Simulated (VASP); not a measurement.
# LaTl (Pm-3m) in VASP: single point with PBEsol

Aim: the single point of LaTl with PBEsol.

Program: VASP 6.6.1. These are calculated values, not measurements. Logs are shortened: lines on timing, memory, paths and dates and some standing lists are left out, and cuts for length are marked.

### Step 1. The cell of the first run

The structure is cubic, space group Pm-3m (No. 221). Conventional cell: a = 3.936 Å, b = 3.936 Å, c = 3.936 Å, α = 90.00°, β = 90.00°, γ = 90.00°. La (site symmetry m-3m) has 8 Tl at 3.41 Å and 6 La at 3.94 Å within 4.5 Å. Tl (site symmetry m-3m) has 8 La at 3.41 Å and 6 Tl at 3.94 Å within 4.5 Å.

### Step 2. Single point, PBEsol

The input, INCAR:

```
SYSTEM = LaTl
PREC = Accurate
ENCUT = 500
EDIFF = 1E-6
ISMEAR = -1
SIGMA = 0.05
LREAL = .FALSE.
LASPH = .TRUE.
NELM = 200
ALGO = Normal
ISIF = 2
LWAVE = .FALSE.
LCHARG = .TRUE.
GGA = PS
LELF = .TRUE.
LVHAR = .TRUE.
NBANDS = 19
GGA_COMPAT = .FALSE.
LMAXMIX = 6
```

The input, KPOINTS:

```
regular mesh
0
G
  6 6 6
  0 0 0
```

The input, POSCAR:

```
LaTl
1.0
    3.9360000000      0.0000000000      0.0000000000
    0.0000000000      3.9360000000      0.0000000000
    0.0000000000      0.0000000000      3.9360000000
La Tl
1 1
Direct
    0.0000000000      0.0000000000      0.0000000000
    0.5000000000      0.5000000000      0.5000000000
```

Potentials or basis: VASP PAW PBE potentials, release 64 (La, Tl_d).

The run is started by

```sh
cat potpaw_PBE.64/La/POTCAR potpaw_PBE.64/Tl_d/POTCAR > POTCAR
mpirun -np 1 vasp_std > vasp.out
```

OUTCAR:

```text
SYSTEM = LaTl
   PREC = Accurate
   ENCUT = 500
   EDIFF = 1E-6
   ISMEAR = -1
   LREAL = .FALSE.
   LASPH = .TRUE.
   NELM = 200
   ISIF = 2
   GGA = PS

 ion  position               nearest neighbor table
   1  0.000  0.000  0.000-   2 3.41   2 3.41   2 3.41   2 3.41   2 3.41   2 3.41   2 3.41   2 3.41

   2  0.500  0.500  0.500-   1 3.41   1 3.41   1 3.41   1 3.41   1 3.41   1 3.41   1 3.41   1 3.41

  LATTYP: Found a simple cubic cell.
 ALAT       =     3.9360000000

  Lattice vectors:

 A1 = (   3.9360000000,   0.0000000000,   0.0000000000)
 A2 = (   0.0000000000,   3.9360000000,   0.0000000000)
 A3 = (   0.0000000000,   0.0000000000,   3.9360000000)

Analysis of symmetry for initial positions (statically):
=====================================================================
 Subroutine PRICEL returns:
 Original cell was already a primitive cell.

 Routine SETGRP: Setting up the symmetry group for a
 simple cubic supercell.

 Subroutine GETGRP returns: Found 48 space group operations
 (whereof 48 operations were pure point group operations)
 out of a pool of 48 trial point group operations.

The static configuration has the point symmetry O_h .

Analysis of symmetry for dynamics (positions and initial velocities):
=====================================================================
 Subroutine PRICEL returns:
 Original cell was already a primitive cell.

 Routine SETGRP: Setting up the symmetry group for a
 simple cubic supercell.

 Subroutine GETGRP returns: Found 48 space group operations
 (whereof 48 operations were pure point group operations)
 out of a pool of 48 trial point group operations.

The dynamic configuration has the point symmetry O_h .

 Subroutine INISYM returns: Found 48 space group operations
 (whereof 48 operations are pure point group operations),
 and found     1 'primitive' translations

----------------------------------------------------------------------------------------

                                     Primitive cell

  volume of cell :      60.9769

  direct lattice vectors                    reciprocal lattice vectors
     3.936000000  0.000000000  0.000000000     0.254065041  0.000000000  0.000000000
     0.000000000  3.936000000  0.000000000     0.000000000  0.254065041  0.000000000
     0.000000000  0.000000000  3.936000000     0.000000000  0.000000000  0.254065041

  length of vectors
     3.936000000  3.936000000  3.936000000     0.254065041  0.254065041  0.254065041
[... 72 lines left out ...]
   LSORBIT =      F    spin-orbit coupling
   LASPH  =      T    aspherical Exc in radial PAW
   ENCUT  =  500.0 eV  36.75 Ry    6.06 a.u.   7.18  7.18  7.18*2*pi/ulx,y,z
   NELM   =    200;   NELMIN=  2; NELMDL= -5     # of ELM steps
   EDIFF  = 0.1E-05   stopping-criterion for ELM
   LREAL  =      F    real-space projection
   EDIFFG = 0.1E-04   stopping-criterion for IOM
   NSW    =      0    number of steps for IOM
   IBRION =     -1    ionic relax: 0-MD 1-quasi-New 2-CG
   NFREE  =      0    steps in history (QN), initial steepest desc. (CG)
   ISIF   =      2    stress and relaxation
   ISYM   =      2    0-nonsym 1-usesym 2-fastsym
   POTIM  = 0.5000    time-step for ionic-motion
   TEBEG  =    0.0;   TEEND  =   0.0 temperature during run
   PSTRESS=    0.0 pullay stress
   NELECT =      24.0000    total number of electrons
   NUPDOWN=      -1.0000    fix difference up-down
   EMIN   =  10.00;   EMAX   =-10.00  energy-range for DOS
   EFERMI =   0.00;   METHOD = LEGACY
   ISMEAR =    -1;   SIGMA  =   0.05  broadening in eV -4-tet -1-fermi 0-gaus
   EFERMI_NEDOS =   21; number of points for ismear=-14 and -15
   IALGO  =     38    algorithm
   IMIX   =      4    mixing-type and parameters
     AMIX     =   0.40;   BMIX     =  1.00
     AMIX_MAG =   1.60;   BMIX_MAG =  1.00
  volume/ion in A,a.u.               =      30.49       205.75
  Fermi-wavevector in a.u.,A,eV,Ry     =   1.199748  2.267196 19.584172  1.439396
  Thomas-Fermi vector in A             =   2.335603
   LORBIT       =      0    0 simple, 1 ext, 2 COOP (PROOUT), +10 PAW based schemes
   GGA     = PS    functional components
   LHFCALC =     F    Hartree Fock is set to
   AEXX    =    0.0000 exact exchange contribution
   IVDW    =     0    specifies the selected vdW correction
   LEPSILON=     F    determine dielectric tensor
   LRPA    =     F    only Hartree local field effects (RPA)
 non-spin polarized calculation
  energy-cutoff  :      500.00
  volume of cell :       60.98
 maximum number of plane-waves:      1568
 NGX is ok and might be reduce to    30
   NGX = 15   NGY = 15   NGZ = 15

 number of electron      23.9999999 magnetization

 Free energy of the ion-electron system (eV)
  ---------------------------------------------------
  ext. energy  EPLUGINS =         0.00000000
  ---------------------------------------------------
  free energy    TOTEN  =        -8.89464387 eV

  energy without entropy =       -8.87936677  energy(sigma->0) =       -8.88700532

 E-fermi :   7.9150     XC(G=0): -10.3248

 val. band max:        7.8837472347   @ k =   0.3333   0.1667   0.0000
 cond. band min:       7.9617829193   @ k =   0.1667   0.1667   0.1667
 fundamental gap:      0.0780356846
 Fermi energy:         7.9149994401

 k-point     1 :       0.0000    0.0000    0.0000
  band No.  band energies     occupation
      1     -25.0044      2.00000
      2      -8.4876      2.00000
      3      -8.4876      2.00000
      4      -8.4876      2.00000
      5      -3.4370      2.00000
      6      -3.4370      2.00000
[... 417 lines left out ...]
      6      -3.2688      2.00000
[... 11 lines left out ...]
     18       9.9574      0.00000
     19       9.9577      0.00000

------------------------ aborting loop because EDIFF is reached ----------------------------------------

  FORCE on cell =-STRESS in cart. coord.  units (eV):
  Direction    XX          YY          ZZ          XY          YZ          ZX
  --------------------------------------------------------------------------------------
  -------------------------------------------------------------------------------------
  Total       -0.2757531     -0.2757531     -0.2757531     -0.0000000      0.0000000     -0.0000000
  in kB       -7.2454554     -7.2454554     -7.2454554     -0.0000000      0.0000000     -0.0000000
  external PRESSURE =      -7.2454554 kB  Pullay stress =       0.0000000 kB

 VOLUME and BASIS-vectors are now :
 -----------------------------------------------------------------------------
  energy-cutoff  :      500.00
  volume of cell :       60.98
      direct lattice vectors                 reciprocal lattice vectors
     3.936000000  0.000000000  0.000000000     0.254065041  0.000000000  0.000000000
     0.000000000  3.936000000  0.000000000     0.000000000  0.254065041  0.000000000
     0.000000000  0.000000000  3.936000000     0.000000000  0.000000000  0.254065041

 POSITION                                       TOTAL-FORCE (eV/Angst)
 -----------------------------------------------------------------------------------
      0.00000      0.00000      0.00000         0.000000      0.000000      0.000000
      1.96800      1.96800      1.96800         0.000000      0.000000      0.000000
 -----------------------------------------------------------------------------------
    total drift:                                0.000000      0.000000      0.000000

  FREE ENERGIE OF THE ION-ELECTRON SYSTEM (eV)
  ---------------------------------------------------
  free  energy   TOTEN  =        -8.8946438749 eV

  energy  without entropy=       -8.8793667695  energy(sigma->0) =       -8.88700532
```

stdout:

```text
POSCAR found type information on POSCAR LaTl
 POSCAR found :  2 types and       2 ions
 scaLAPACK will be used
 -----------------------------------------------------------------------------
|                                                                             |
|                                                                             |
|     You enforced a specific xc type in the INCAR file but a different       |
|     I HOPE YOU KNOW WHAT YOU ARE DOING!                                     |
|                                                                             |
 -----------------------------------------------------------------------------

 LDA part: xc-table for (Slater+PW92), standard interpolation
 POSCAR, INCAR and KPOINTS ok, starting setup
 FFT: planning ... GRIDC
 FFT: planning ... GRID_SOFT
 FFT: planning ... GRID
 WAVECAR not read
 entering main loop
```

Run time: 14 s. Hardware: 1 thread of Intel Xeon 6975P-C (Granite Rapids), shared host; peak memory 0.19 GiB.

Results:

- Free energy: -8.8946 eV
- Pressure: -0.7 GPa
- Band gap on the k mesh: zero (band 12 reaches 8.13 eV, above the bottom of band 13 at 5.48 eV)

Caveat: the PAW data sets were made with another functional, which shifts forces and pressure a little; spin-orbit coupling is left out, which moves the levels of the heavy elements.
